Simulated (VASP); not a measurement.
# La7P8 (a cell with a defect) in VASP: further runs, part 2 of 2

VASP 6.6.1. The steps go on from the part before.

**4. Single point, PBE**

The input, INCAR:

```
PREC     = Accurate       # precision mode
ENCUT    = 520            # plane-wave cutoff, eV
EDIFF    = 1E-7           # SCF threshold, eV
ISMEAR   = -1             # smearing method
SIGMA    = 0.05           # smearing width, eV
LREAL    = Auto         
LASPH    = True           # aspherical terms in the spheres
NELM     = 100            # most SCF steps
ALGO     = Normal         # electronic algorithm
ISIF     = 2              # what is computed and relaxed
LWAVE    = False          # write WAVECAR
LCHARG   = False          # write CHGCAR
GGA      = PE             # functional
NBANDS   = 72             # bands
```

The input, KPOINTS:

```
Automatic mesh
0
Gamma
  2 2 2
```

The input, POSCAR:

```
La7P8
1.0
    0.0000000000      5.9839240000      5.9839240000
    5.9839240000      0.0000000000      5.9839240000
    5.9839240000      5.9839240000      0.0000000000
La P
7 8
Direct
   -0.0116225574     -0.0114572812     -0.0116539749
   -0.0003924682      0.2494549563      0.2492490713
    0.0107920823      0.5103530727      0.5101585515
    0.5325975898     -0.0114522678     -0.0116506326
    0.4995505458     -0.0313191645      0.5300203512
    0.4995509635      0.5302249828     -0.0315209551
    0.4665642478      0.5103539082      0.5101607240
    0.3197021720      0.2494587999      0.2492525807
    0.2386156642      0.2285964862      0.7919864958
    0.2386146615      0.7921855291      0.2283991241
    0.2379791254      0.7494527003      0.7492491549
    0.6794335957      0.2494537030      0.2492488207
    0.7604941172      0.2703037338      0.7065223422
    0.7604947021      0.7067167798      0.2701077921
    0.7610669019      0.7494567946      0.7492492385
```

Command:

```bash
$ cat potpaw_PBE.64/La/POTCAR potpaw_PBE.64/P/POTCAR > POTCAR
$ mpirun -np 1 vasp_std > vasp.out
```

Run time: 11 min. Hardware: 1 thread of Intel Xeon 6975P-C (Granite Rapids), shared host; peak memory 0.63 GiB.

It converged, with:

```
Free energy            : -93.4281 eV
Pressure               : 1.7 GPa
Largest force          : 0.024 eV/Å
Band gap on the k mesh : none (metal or under the smearing width)
```

Forces in eV/Å, atoms in the order of the input:
```
La  -0.007  0.004  0.004
La  -0.001 -0.004 -0.003
La   0.010 -0.006 -0.006
La  -0.009 -0.005 -0.006
La   0.000  0.017 -0.017
La   0.000 -0.017  0.017
La   0.008  0.004  0.004
P    0.000  0.001  0.001
P    0.004  0.004 -0.001
P    0.004 -0.001  0.004
P   -0.001  0.011  0.010
P   -0.001 -0.001  0.000
P   -0.004 -0.002  0.004
P   -0.003  0.004 -0.002
P    0.000 -0.009 -0.009
```

Stress tensor (GPa, compression positive):
```
-0.42  0.00  0.00
 0.00  2.76  0.49
 0.00  0.49  2.76
```

Levels at points of the mesh, in eV from the Fermi level:
```tsv
k point	band 57	band 58	band 59	band 60	band 61	band 62
(0.00, 0.00, 0.00)	-0.14	-0.13	0.18	0.55	0.83	0.89
(0.50, 0.00, 0.00)	-0.40	-0.22	-0.18	0.11	0.94	1.41
(0.00, 0.50, 0.00)	-0.61	-0.03	0.06	0.87	1.34	1.50
(0.00, 0.00, 0.50)	-0.61	-0.03	0.06	0.87	1.34	1.50
(0.50, 0.50, 0.50)	-0.40	-0.22	-0.18	0.11	0.94	1.41
(0.50, 0.50, 0.00)	-0.23	-0.20	0.00	0.03	0.64	1.14
(0.00, 0.50, 0.50)	-0.33	-0.23	-0.02	0.73	1.09	1.76
(0.50, 0.00, 0.50)	-0.23	-0.20	0.00	0.03	0.64	1.14
```

Caveat: the k mesh is coarse (spacing up to 0.45 Å⁻¹), so the values aren't converged. Spin-orbit coupling is left out, which matters for the levels of La.

**5. Single point, PBE**

The input, INCAR:

```
SYSTEM = La7P8
ALGO     = Normal         ! electronic algorithm
EDIFF    = 1E-6           ! SCF threshold, eV
ENCUT    = 520            ! plane-wave cutoff, eV
GGA      = PE             ! functional
ISIF     = 2              ! what is computed and relaxed
ISMEAR   = -1             ! smearing method
LASPH    = .True.         ! aspherical terms in the spheres
LCHARG   = .False.        ! write CHGCAR
LREAL    = Auto         
LWAVE    = .False.        ! write WAVECAR
NBANDS   = 72             ! bands
NELM     = 80             ! most SCF steps
PREC     = Accurate       ! precision mode
SIGMA    = 0.05           ! smearing width, eV
```

The input, KPOINTS:

```
k-points
0
Gamma
  2 2 2
  0 0 0
```

The input, POSCAR:

```
La7P8
1.0
    0.0000000000      5.9839240000      5.9839240000
    5.9839240000      0.0000000000      5.9839240000
    5.9839240000      5.9839240000      0.0000000000
La P
7 8
Direct
   -0.0108687878     -0.0078179469     -0.0084813911
   -0.0004596482      0.3889137797      0.1098905167
    0.0099425561      0.5072866066      0.5066171462
    0.5250425975     -0.0078139361     -0.0084832294
    0.4995326645     -0.0226138400      0.5214137914
    0.4995099370      0.5164214151     -0.0176179544
    0.4740306695      0.5072812589      0.5066194858
    0.2984126302      0.2476502877      0.2511585207
    0.2438401624      0.2363109892      0.7738594274
    0.2470803439      0.7779928355      0.2256922046
    0.2380805639      0.7390974551      0.7597036660
    0.7006340655      0.2476715948      0.2511313646
    0.7519631767      0.2731084987      0.7208115444
    0.7552062827      0.7249447018      0.2624931400
    0.7609363020      0.7390715524      0.7597332453
```

Command:

```bash
$ cat potpaw_PBE.64/La/POTCAR potpaw_PBE.64/P/POTCAR > POTCAR
$ mpirun -np 1 vasp_std > vasp.out
```

Wall time 5.5 min (1 thread of Intel Xeon 6975P-C (Granite Rapids), shared host); peak memory 0.61 GiB.

The run converged. Its results:

| Item | Value |
| --- | --- |
| Free energy | -94.4257 eV |
| Pressure | 1.7 GPa |
| Largest force | 1.619 eV/Å |
| Band gap on the k mesh | none (metal or under the smearing width) |

Forces on the atoms (eV/Å):
```
La   0.053  0.107 -0.028
La   0.000 -1.146  1.144
La  -0.052  0.028 -0.108
La   0.052  0.028 -0.108
La   0.000 -0.015  0.015
La   0.000  0.187 -0.187
La  -0.053  0.107 -0.028
P    0.000 -0.098 -0.283
P   -0.093 -0.034  0.034
P   -0.152  0.122 -0.121
P    0.000  0.176 -0.168
P    0.000  0.284  0.099
P    0.152  0.122 -0.121
P    0.093 -0.034  0.034
P    0.000  0.168 -0.173
```

Stress tensor (GPa, compression positive):
```
0.89 0.00 0.00
0.00 2.04 0.52
0.00 0.52 2.04
```

Levels at points of the mesh, in eV from the Fermi level:
```tsv
k point	band 55	band 56	band 57	band 58	band 59	band 60	band 61	band 62
(0.00, 0.00, 0.00)	-0.16	-0.14	-0.04	0.00	0.15	0.22	0.37	0.70
(0.50, 0.00, 0.00)	-0.85	-0.71	-0.53	-0.48	0.01	0.30	1.31	1.51
(0.00, 0.50, 0.00)	-0.84	-0.76	-0.69	-0.38	0.06	0.06	1.49	1.60
(0.50, 0.50, 0.00)	-0.51	-0.35	-0.22	-0.11	-0.08	0.16	0.78	1.25
(0.00, 0.50, 0.50)	-0.58	-0.52	-0.37	-0.15	-0.07	-0.06	0.93	1.98
(0.50, 0.00, 0.50)	-0.51	-0.35	-0.22	-0.11	-0.08	0.16	0.78	1.25
```

Caveat: the k mesh is coarse (spacing up to 0.45 Å⁻¹), so the values aren't converged. Spin-orbit coupling is left out, which matters for the levels of La.

**6. Single point, PBE**

The input, INCAR:

```
SYSTEM = La7P8
ALGO = Normal ; EDIFF = 1E-6
ENCUT = 520 ; GGA = PE
ISIF = 2 ; ISMEAR = -1
LASPH = .TRUE. ; LCHARG = .FALSE.
LREAL = Auto ; LWAVE = .FALSE.
NBANDS = 72 ; NELM = 60
PREC = Accurate ; SIGMA = 0.05
```

The input, KPOINTS:

```
k-points
0
G
  2 2 2
  0 0 0
```

The input, POSCAR:

```
La7P8
1.0
    0.0000000000      5.9839240000      5.9839240000
    5.9839240000      0.0000000000      5.9839240000
    5.9839240000      5.9839240000      0.0000000000
La P
7 8
Direct
   -0.0006629429     -0.0005750407     -0.0005869058
   -0.0006804064      0.4998107429     -0.0008630624
   -0.0007582817      0.4994948967      0.4993033835
    0.4990898113     -0.0004056703     -0.0005533994
    0.4992545861     -0.0003409970      0.4992385431
    0.4995379286      0.4995598206     -0.0007911197
    0.4993641296      0.4993688088      0.4994037357
    0.2572383105      0.2574784539      0.2415616408
    0.2496469708      0.2495356726      0.7496093700
    0.2574678422      0.7414886954      0.2417756308
    0.2574121095      0.7419677289      0.7568699903
    0.7419893702      0.2574187105      0.2414190087
    0.7420186152      0.2569055021      0.7572467498
    0.7496279197      0.7495194625      0.2496255801
    0.7417804772      0.7420007340      0.7570450427
```

Potentials or basis: VASP PAW PBE potentials, release 64 (La, P).

Command:

```bash
$ cat potpaw_PBE.64/La/POTCAR potpaw_PBE.64/P/POTCAR > POTCAR
$ mpirun -np 1 vasp_std > vasp.out
```

OUTCAR:

```text
SYSTEM = La7P8
   EDIFF = 1E-6
   ENCUT = 520
   GGA = PE
   ISIF = 2
   ISMEAR = -1
   LASPH = .TRUE.
   LREAL = Auto
   NELM = 60
   PREC = Accurate

 ion  position               nearest neighbor table
   1  0.999  0.999  0.999-  14 2.99  13 2.99  12 2.99  11 2.99   9 2.99  10 3.00
   2  0.999  0.500  0.999-   9 2.99  15 2.99  12 2.99  14 2.99  11 2.99   8 3.00
   3  0.999  0.499  0.499-  14 2.99   8 2.99  13 2.99  10 2.99  15 2.99   9 3.00
   4  0.499  1.000  0.999-   9 2.99  10 2.99  15 2.99   8 2.99  13 2.99  14 3.00
   5  0.499  1.000  0.499-  14 2.99  11 2.99   8 2.99   9 2.99  15 3.00  12 3.00
   6  0.500  0.500  0.999-   8 2.90  11 2.90  10 2.90  13 2.90  12 2.90  15 2.90
   7  0.499  0.499  0.499-   9 2.99  10 2.99  12 2.99  11 2.99  14 2.99  13 3.00
   8  0.257  0.257  0.242-   6 2.90   5 2.99   3 2.99   4 2.99   2 3.00
   9  0.250  0.250  0.750-   4 2.99   7 2.99   2 2.99   5 2.99   1 2.99   3 3.00
  10  0.257  0.741  0.242-   6 2.90   7 2.99   4 2.99   3 2.99   1 3.00
  11  0.257  0.742  0.757-   6 2.90   5 2.99   1 2.99   7 2.99   2 2.99
  12  0.742  0.257  0.241-   6 2.90   2 2.99   7 2.99   1 2.99   5 3.00
  13  0.742  0.257  0.757-   6 2.90   1 2.99   3 2.99   4 2.99   7 3.00
  14  0.750  0.750  0.250-   3 2.99   1 2.99   5 2.99   2 2.99   7 2.99   4 3.00
  15  0.742  0.742  0.757-   6 2.90   2 2.99   4 2.99   3 2.99   5 3.00

  LATTYP: Found a face centered cubic cell.
 ALAT       =    11.9678480000

  Lattice vectors:

 A1 = (   0.0000000000,   5.9839240000,   5.9839240000)
 A2 = (   5.9839240000,   0.0000000000,   5.9839240000)
 A3 = (   5.9839240000,   5.9839240000,   0.0000000000)

Analysis of symmetry for initial positions (statically):
=====================================================================
 Subroutine PRICEL returns:
 Original cell was already a primitive cell.

 Routine SETGRP: Setting up the symmetry group for a
 face centered cubic supercell.

[... 163 lines left out ...]
   NGX = 31   NGY = 31   NGZ = 31

 number of electron     117.0000001 magnetization

 Free energy of the ion-electron system (eV)
  ---------------------------------------------------
  ext. energy  EPLUGINS =         0.00000000
  ---------------------------------------------------
  free energy    TOTEN  =       -95.46152743 eV

  energy without entropy =      -95.35885224  energy(sigma->0) =      -95.41018983

 E-fermi :   5.6530     XC(G=0):  -9.3331

 val. band max:        5.5794860029   @ k =   0.0000   0.0000   0.0000
 cond. band min:       5.7720288034   @ k =   0.5000   0.0000   0.0000
 fundamental gap:      0.1925428006
 Fermi energy:         5.6529549554

 k-point     1 :       0.0000    0.0000    0.0000
  band No.  band energies     occupation
      1     -26.1022      2.00000
      2     -26.0651      2.00000
      3     -26.0651      2.00000
      4     -26.0650      2.00000
      5     -26.0487      2.00000
      6     -26.0486      2.00000
[... 573 lines left out ...]
     69       8.1195      0.00000
     70       8.2502      0.00000
 [bands above 70 left out]

------------------------ aborting loop because EDIFF is reached ----------------------------------------

  FORCE on cell =-STRESS in cart. coord.  units (eV):
  Direction    XX          YY          ZZ          XY          YZ          ZX
  --------------------------------------------------------------------------------------
  -------------------------------------------------------------------------------------
  Total        5.7316381      5.7322217      5.7341469     -0.0060679     -0.0041832     -0.0052927
  in kB       21.4289624     21.4311442     21.4383418     -0.0226860     -0.0156398     -0.0197881
  external PRESSURE =      21.4328161 kB  Pullay stress =       0.0000000 kB

 VOLUME and BASIS-vectors are now :
 -----------------------------------------------------------------------------
  energy-cutoff  :      520.00
  volume of cell :      428.54
      direct lattice vectors                 reciprocal lattice vectors
     0.000000000  5.983924000  5.983924000    -0.083557211  0.083557211  0.083557211
     5.983924000  0.000000000  5.983924000     0.083557211 -0.083557211  0.083557211
     5.983924000  5.983924000  0.000000000     0.083557211  0.083557211 -0.083557211

 POSITION                                       TOTAL-FORCE (eV/Angst)
 -----------------------------------------------------------------------------------
     11.96090     11.96037     11.96044        -0.001413     -0.000664     -0.000282
      8.96959     11.95861      8.97068        -0.002350     -0.000759     -0.001216
      5.97673      8.96718      8.96833         0.000565      0.000031     -0.000183
     11.96211      8.96713      8.96801        -0.000817     -0.000018     -0.000473
      8.96929      5.97491      8.96938        -0.000489     -0.000941     -0.000228
      8.96852      8.96839      5.97852        -0.000769     -0.000874     -0.001332
      5.97658      5.97655      5.97634        -0.000042     -0.000329      0.000579
      2.98622      2.98478      3.08003         0.000902      0.003079      0.003963
      5.97881      5.97947      2.98707        -0.001937     -0.002012     -0.001658
      5.88378      2.98743      5.97768        -0.001776     -0.000392      0.001452
      8.96893      6.06939      5.98021         0.002249      0.005862      0.000503
      2.98501      5.88464      5.98038         0.001711     -0.002834     -0.001165
      6.06861      8.97149      5.97749         0.005936     -0.000212      0.003390
      5.97881      5.97946      8.97078        -0.001524     -0.001606     -0.000265
      8.97018      8.96886      8.87883        -0.000246      0.001668     -0.003082
 -----------------------------------------------------------------------------------
    total drift:                                0.007722      0.005370      0.004432

  FREE ENERGIE OF THE ION-ELECTRON SYSTEM (eV)
  ---------------------------------------------------
  free  energy   TOTEN  =       -95.4615274262 eV

  energy  without entropy=      -95.3588522387  energy(sigma->0) =      -95.41018983
```

OSZICAR:

```text
N       E                     dE             d eps       ncg     rms          rms(c)
DAV:   1     0.147915646687E+04    0.14792E+04   -0.39639E+04  1152   0.207E+03
DAV:   2     0.403955556412E+03   -0.10752E+04   -0.10408E+04  1576   0.426E+02
DAV:   3    -0.235948567836E+02   -0.42755E+03   -0.41655E+03  2056   0.286E+02
DAV:   4    -0.894355035472E+02   -0.65841E+02   -0.64292E+02  1936   0.149E+02
DAV:   5    -0.962472316291E+02   -0.68117E+01   -0.67335E+01  2256   0.516E+01    0.122E+01
DAV:   6    -0.951378430102E+02    0.11094E+01   -0.19797E+01  2120   0.216E+01    0.751E+00
DAV:   7    -0.953669916033E+02   -0.22915E+00   -0.43954E+00  2272   0.127E+01    0.364E+00
DAV:   8    -0.954364004451E+02   -0.69409E-01   -0.94537E-01  2272   0.530E+00    0.690E-01
DAV:   9    -0.954513816280E+02   -0.14981E-01   -0.22017E-01  2160   0.295E+00    0.418E-01
DAV:  10    -0.954582529839E+02   -0.68714E-02   -0.55495E-02  2200   0.133E+00    0.283E-01
DAV:  11    -0.954606166495E+02   -0.23637E-02   -0.15639E-02  2016   0.807E-01    0.109E-01
DAV:  12    -0.954612621300E+02   -0.64548E-03   -0.43397E-03  1984   0.367E-01    0.409E-02
DAV:  13    -0.954614207670E+02   -0.15864E-03   -0.13574E-03  2232   0.205E-01    0.246E-02
DAV:  14    -0.954614973867E+02   -0.76620E-04   -0.41133E-04  1888   0.102E-01    0.852E-03
DAV:  15    -0.954615184890E+02   -0.21102E-04   -0.12994E-04  1744   0.589E-02    0.580E-03
DAV:  16    -0.954615241169E+02   -0.56279E-05   -0.42238E-05  1400   0.296E-02    0.307E-03
DAV:  17    -0.954615267062E+02   -0.25893E-05   -0.14364E-05  1208   0.214E-02    0.142E-03
DAV:  18    -0.954615274262E+02   -0.72004E-06   -0.48873E-06  1112   0.123E-02
   1 F= -.95461527E+02 E0= -.95410190E+02  d E =-.102675E+00
```

It took 8 min on 1 thread of Intel Xeon 6975P-C (Granite Rapids), shared host; peak memory 0.63 GiB.

What came out:

- Free energy: -95.4615 eV
- Pressure: 2.1 GPa
- Largest force: 0.007 eV/Å
- Band gap on the k mesh: none (metal or under the smearing width)

Forces on the atoms (eV/Å):
```
La  -0.001 -0.001  0.000
La  -0.002 -0.001 -0.001
La   0.001  0.000  0.000
La  -0.001  0.000  0.000
La   0.000 -0.001  0.000
La  -0.001 -0.001 -0.001
La   0.000  0.000  0.001
P    0.001  0.003  0.004
P   -0.002 -0.002 -0.002
P   -0.002  0.000  0.001
P    0.002  0.006  0.001
P    0.002 -0.003 -0.001
P    0.006  0.000  0.003
P   -0.002 -0.002  0.000
P    0.000  0.002 -0.003
```

Caveat: the k mesh is coarse (spacing up to 0.45 Å⁻¹), so the values aren't converged. The run has no spin-orbit coupling, so splittings on La are missing.
